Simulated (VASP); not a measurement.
# OsW (P-6m2) in VASP: further runs, part 2 of 2

VASP 6.6.1. Earlier steps stand in the parts before.

## 3. Single point, PBEsol (Ru replaced by Os, lengths x 0.996, strained)

The input, INCAR:

```
SYSTEM = OsW
PREC     = Accurate       ! precision mode
ENCUT    = 520            ! plane-wave cutoff, eV
EDIFF    = 1E-6           ! SCF threshold, eV
ISMEAR   = 0              ! smearing method
SIGMA    = 0.1            ! smearing width, eV
LREAL    = .False.        ! projectors in reciprocal space
LASPH    = .True.         ! aspherical terms in the spheres
NELM     = 80             ! most SCF steps
ALGO     = Fast           ! electronic algorithm
ISIF     = 2              ! what is computed and relaxed
LWAVE    = .False.        ! write WAVECAR
LCHARG   = .False.        ! write CHGCAR
GGA      = PS             ! functional
NBANDS   = 18             ! bands
```

The input, KPOINTS:

```
regular mesh
0
Gamma
  18 18 10
  0 0 0
```

The input, POSCAR:

```
OsW
1.0
    2.7426345148      0.0000000000      0.0000000000
   -1.3713172574      2.3751911631      0.0000000000
    0.0000000000      0.0000000000      4.3565797774
Os W
1 1
Direct
    0.0000000000      0.0000000000      0.5000000000
    0.6666666700      0.3333333300      0.0000000000
```

Potentials or basis: VASP PAW PBE potentials, release 64 (Os, W_sv).

Command:

```
$ cat potpaw_PBE.64/Os/POTCAR potpaw_PBE.64/W_sv/POTCAR > POTCAR
$ mpirun -np 1 vasp_std > vasp.out
```

OUTCAR:

```text
SYSTEM = OsW
   PREC = Accurate
   ENCUT = 520
   EDIFF = 1E-6
   ISMEAR = 0
   LREAL = .False.
   LASPH = .True.
   NELM = 80
   ISIF = 2
   GGA = PS

 ion  position               nearest neighbor table
   1  0.000  0.000  0.500-   2 2.69   2 2.69   2 2.69   2 2.69   2 2.69   2 2.69
   2  0.667  0.333  0.000-   1 2.69   1 2.69   1 2.69   1 2.69   1 2.69   1 2.69

  LATTYP: Found a hexagonal cell.
 ALAT       =     2.7426345148
 C/A-ratio  =     1.5884653073

  Lattice vectors:

 A1 = (   2.7426345148,   0.0000000000,   0.0000000000)
 A2 = (  -1.3713172574,   2.3751911631,   0.0000000000)
[... 673 lines left out ...]
      5       4.4642      2.00000
      6       5.0714      2.00000
[... 10 lines left out ...]
     17      21.3282      0.00000
     18      22.0216      0.00000

 [... further k-points ...]
[... 5 lines left out ...]
  --------------------------------------------------------------------------------------
  -------------------------------------------------------------------------------------
  Total        2.7035227      2.7035227      4.0580208      0.0000000      0.0000000      0.0000000
  in kB      152.6259652    152.6259652    229.0934531      0.0000000      0.0000000      0.0000000
  external PRESSURE =     178.1151278 kB  Pullay stress =       0.0000000 kB

 VOLUME and BASIS-vectors are now :
 -----------------------------------------------------------------------------
  energy-cutoff  :      520.00
  volume of cell :       28.38
      direct lattice vectors                 reciprocal lattice vectors
     2.742634515  0.000000000  0.000000000     0.364612928  0.210509372  0.000000000
    -1.371317257  2.375191163  0.000000000     0.000000000  0.421018744  0.000000000
     0.000000000  0.000000000  4.356579777     0.000000000  0.000000000  0.229537860

 POSITION                                       TOTAL-FORCE (eV/Angst)
 -----------------------------------------------------------------------------------
      0.00000      0.00000      2.17829         0.000000      0.000000      0.000000
      1.37132      0.79173      0.00000        -0.000000     -0.000000      0.000000
 -----------------------------------------------------------------------------------
    total drift:                               -0.000013      0.000008      0.000000

  FREE ENERGIE OF THE ION-ELECTRON SYSTEM (eV)
  ---------------------------------------------------
  free  energy   TOTEN  =       -25.7706495694 eV

  energy  without entropy=      -25.7636425131  energy(sigma->0) =      -25.76714604
```

Wall time 68 s (1 thread of Intel Xeon Platinum 8375C at 2.90GHz (Ice Lake), shared host); peak memory 0.23 GiB.

Results:

```
Free energy            : -25.7706 eV
Pressure               : 17.8 GPa
Band gap on the k mesh : zero (band 11 reaches 12.31 eV, above the bottom of band 12 at 9.07 eV)
```

Stress tensor (GPa, compression positive):
```
15.26  0.00  0.00
 0.00 15.26  0.00
 0.00  0.00 22.91
```

Caveat: the cell differs from its parent crystal (Ru replaced by Os, lengths x 0.996, strained); the PAW data sets were made with another functional, which shifts forces and pressure a little; spin-orbit coupling is left out, which moves the levels of the heavy elements.

## 4. Single point, PBEsol (Ru replaced by Os, lengths x 0.996, strained)

The input, INCAR:

```
SYSTEM = OsW
  PREC = Accurate
  ENCUT = 500
  EDIFF = 1E-6
  ISMEAR = 0
  SIGMA = 0.1
  LREAL = .False.
  LASPH = .True.
  NELM = 120
  ALGO = Normal
  ISIF = 2
  LWAVE = .False.
  LCHARG = .False.
  GGA = PS
  NBANDS = 22
  GGA_COMPAT = .False.
```

The input, KPOINTS:

```
regular mesh
0
Gamma
  9 9 4
  0 0 0
```

POSCAR is that of step 3.

Potentials or basis: VASP PAW PBE potentials, release 64 (Os_sv_GW, W_sv).

Command:

```
$ cat potpaw_PBE.64/Os_sv_GW/POTCAR potpaw_PBE.64/W_sv/POTCAR > POTCAR
$ mpirun -np 1 vasp_std > vasp.out
```

OUTCAR:

```text
SYSTEM = OsW
   PREC = Accurate
   ENCUT = 500
   EDIFF = 1E-6
   ISMEAR = 0
   LREAL = .False.
   LASPH = .True.
   NELM = 120
   ISIF = 2
   GGA = PS

 ion  position               nearest neighbor table
   1  0.000  0.000  0.500-   2 2.69   2 2.69   2 2.69   2 2.69   2 2.69   2 2.69
   2  0.667  0.333  0.000-   1 2.69   1 2.69   1 2.69   1 2.69   1 2.69   1 2.69

  LATTYP: Found a hexagonal cell.
 ALAT       =     2.7426345148
 C/A-ratio  =     1.5884653073

  Lattice vectors:

 A1 = (   2.7426345148,   0.0000000000,   0.0000000000)
 A2 = (  -1.3713172574,   2.3751911631,   0.0000000000)
 A3 = (   0.0000000000,   0.0000000000,   4.3565797774)

Analysis of symmetry for initial positions (statically):
=====================================================================
 Subroutine PRICEL returns:
 Original cell was already a primitive cell.

 Routine SETGRP: Setting up the symmetry group for a
 hexagonal supercell.

 Subroutine GETGRP returns: Found 12 space group operations
 (whereof 12 operations were pure point group operations)
 out of a pool of 24 trial point group operations.

[... 154 lines left out ...]

 Free energy of the ion-electron system (eV)
  ---------------------------------------------------
  ext. energy  EPLUGINS =         0.00000000
  ---------------------------------------------------
  free energy    TOTEN  =       -26.87732903 eV

  energy without entropy =      -26.86578504  energy(sigma->0) =      -26.87155704

 E-fermi :  12.6635     XC(G=0): -14.5185

 val. band max:       12.6391025854   @ k =   0.1111   0.1111   0.0000
 cond. band min:      12.6949374071   @ k =   0.1111   0.1111   0.0000
 fundamental gap:      0.0558348216
 Fermi energy:        12.6634949226

 k-point     1 :       0.0000    0.0000    0.0000
  band No.  band energies     occupation
      1     -73.2995      2.00000
      2     -60.7655      2.00000
      3     -32.7193      2.00000
      4     -32.3837      2.00000
      5     -32.3837      2.00000
      6     -25.1008      2.00000
[... 589 lines left out ...]
     21      23.1724      0.00000
     22      25.9230      0.00000

 [... further k-points ...]
[... 5 lines left out ...]
  --------------------------------------------------------------------------------------
  -------------------------------------------------------------------------------------
  Total        2.3840812      2.3840812      3.8754021      0.0000000      0.0000000     -0.0000000
  in kB      134.5920627    134.5920627    218.7838065      0.0000000      0.0000000     -0.0000000
  external PRESSURE =     162.6559773 kB  Pullay stress =       0.0000000 kB

 VOLUME and BASIS-vectors are now :
 -----------------------------------------------------------------------------
  energy-cutoff  :      500.00
  volume of cell :       28.38
      direct lattice vectors                 reciprocal lattice vectors
     2.742634515  0.000000000  0.000000000     0.364612928  0.210509372  0.000000000
    -1.371317257  2.375191163  0.000000000     0.000000000  0.421018744  0.000000000
     0.000000000  0.000000000  4.356579777     0.000000000  0.000000000  0.229537860

 POSITION                                       TOTAL-FORCE (eV/Angst)
 -----------------------------------------------------------------------------------
      0.00000      0.00000      2.17829         0.000000     -0.000000      0.000000
      1.37132      0.79173      0.00000        -0.000000      0.000000      0.000000
 -----------------------------------------------------------------------------------
    total drift:                               -0.000013      0.000007     -0.000000

  FREE ENERGIE OF THE ION-ELECTRON SYSTEM (eV)
  ---------------------------------------------------
  free  energy   TOTEN  =       -26.8773290291 eV

  energy  without entropy=      -26.8657850433  energy(sigma->0) =      -26.87155704
```

It took 22 s on 1 thread of Intel Xeon Platinum 8375C at 2.90GHz (Ice Lake), shared host; peak memory 0.15 GiB.

Results:

```
Free energy            : -26.8773 eV
Pressure               : 16.3 GPa
Band gap on the k mesh : zero (band 15 reaches 13.90 eV, above the bottom of band 16 at 11.21 eV)
```

Stress tensor (GPa, compression positive):
```
13.46  0.00  0.00
 0.00 13.46  0.00
 0.00  0.00 21.88
```

Caveat: the k points lie up to 0.36 Å⁻¹ apart; the cell differs from its parent crystal (Ru replaced by Os, lengths x 0.996, strained); the PAW data sets were made with another functional, which shifts forces and pressure a little; spin-orbit coupling is left out, which moves the levels of the heavy elements.

## 5. Summary

```tsv
potentials or basis	k mesh	cutoff (eV)	second run	gap on the mesh (eV)	pressure (GPa)
VASP PAW PBE potentials, release 64 (Os, W_sv)	9 × 9 × 4	520	-	none	18.1
VASP PAW PBE potentials, release 64 (Os, W_sv)	18 × 18 × 10	520	-	none	17.8
VASP PAW PBE potentials, release 64 (Os_sv_GW, W_sv)	9 × 9 × 4	500	valence_matched	none	16.3
```

Alike in all rows: task single point; level PBEsol; no spin polarisation; cell as given; smearing gaussian 0.1 eV.

Caveats: some runs use coarse meshes; the PAW data sets were made with another functional, which shifts forces and pressure a little; spin-orbit coupling is left out, which moves the levels of the heavy elements.

Absolute energies hang on the potentials; compare differences alone.
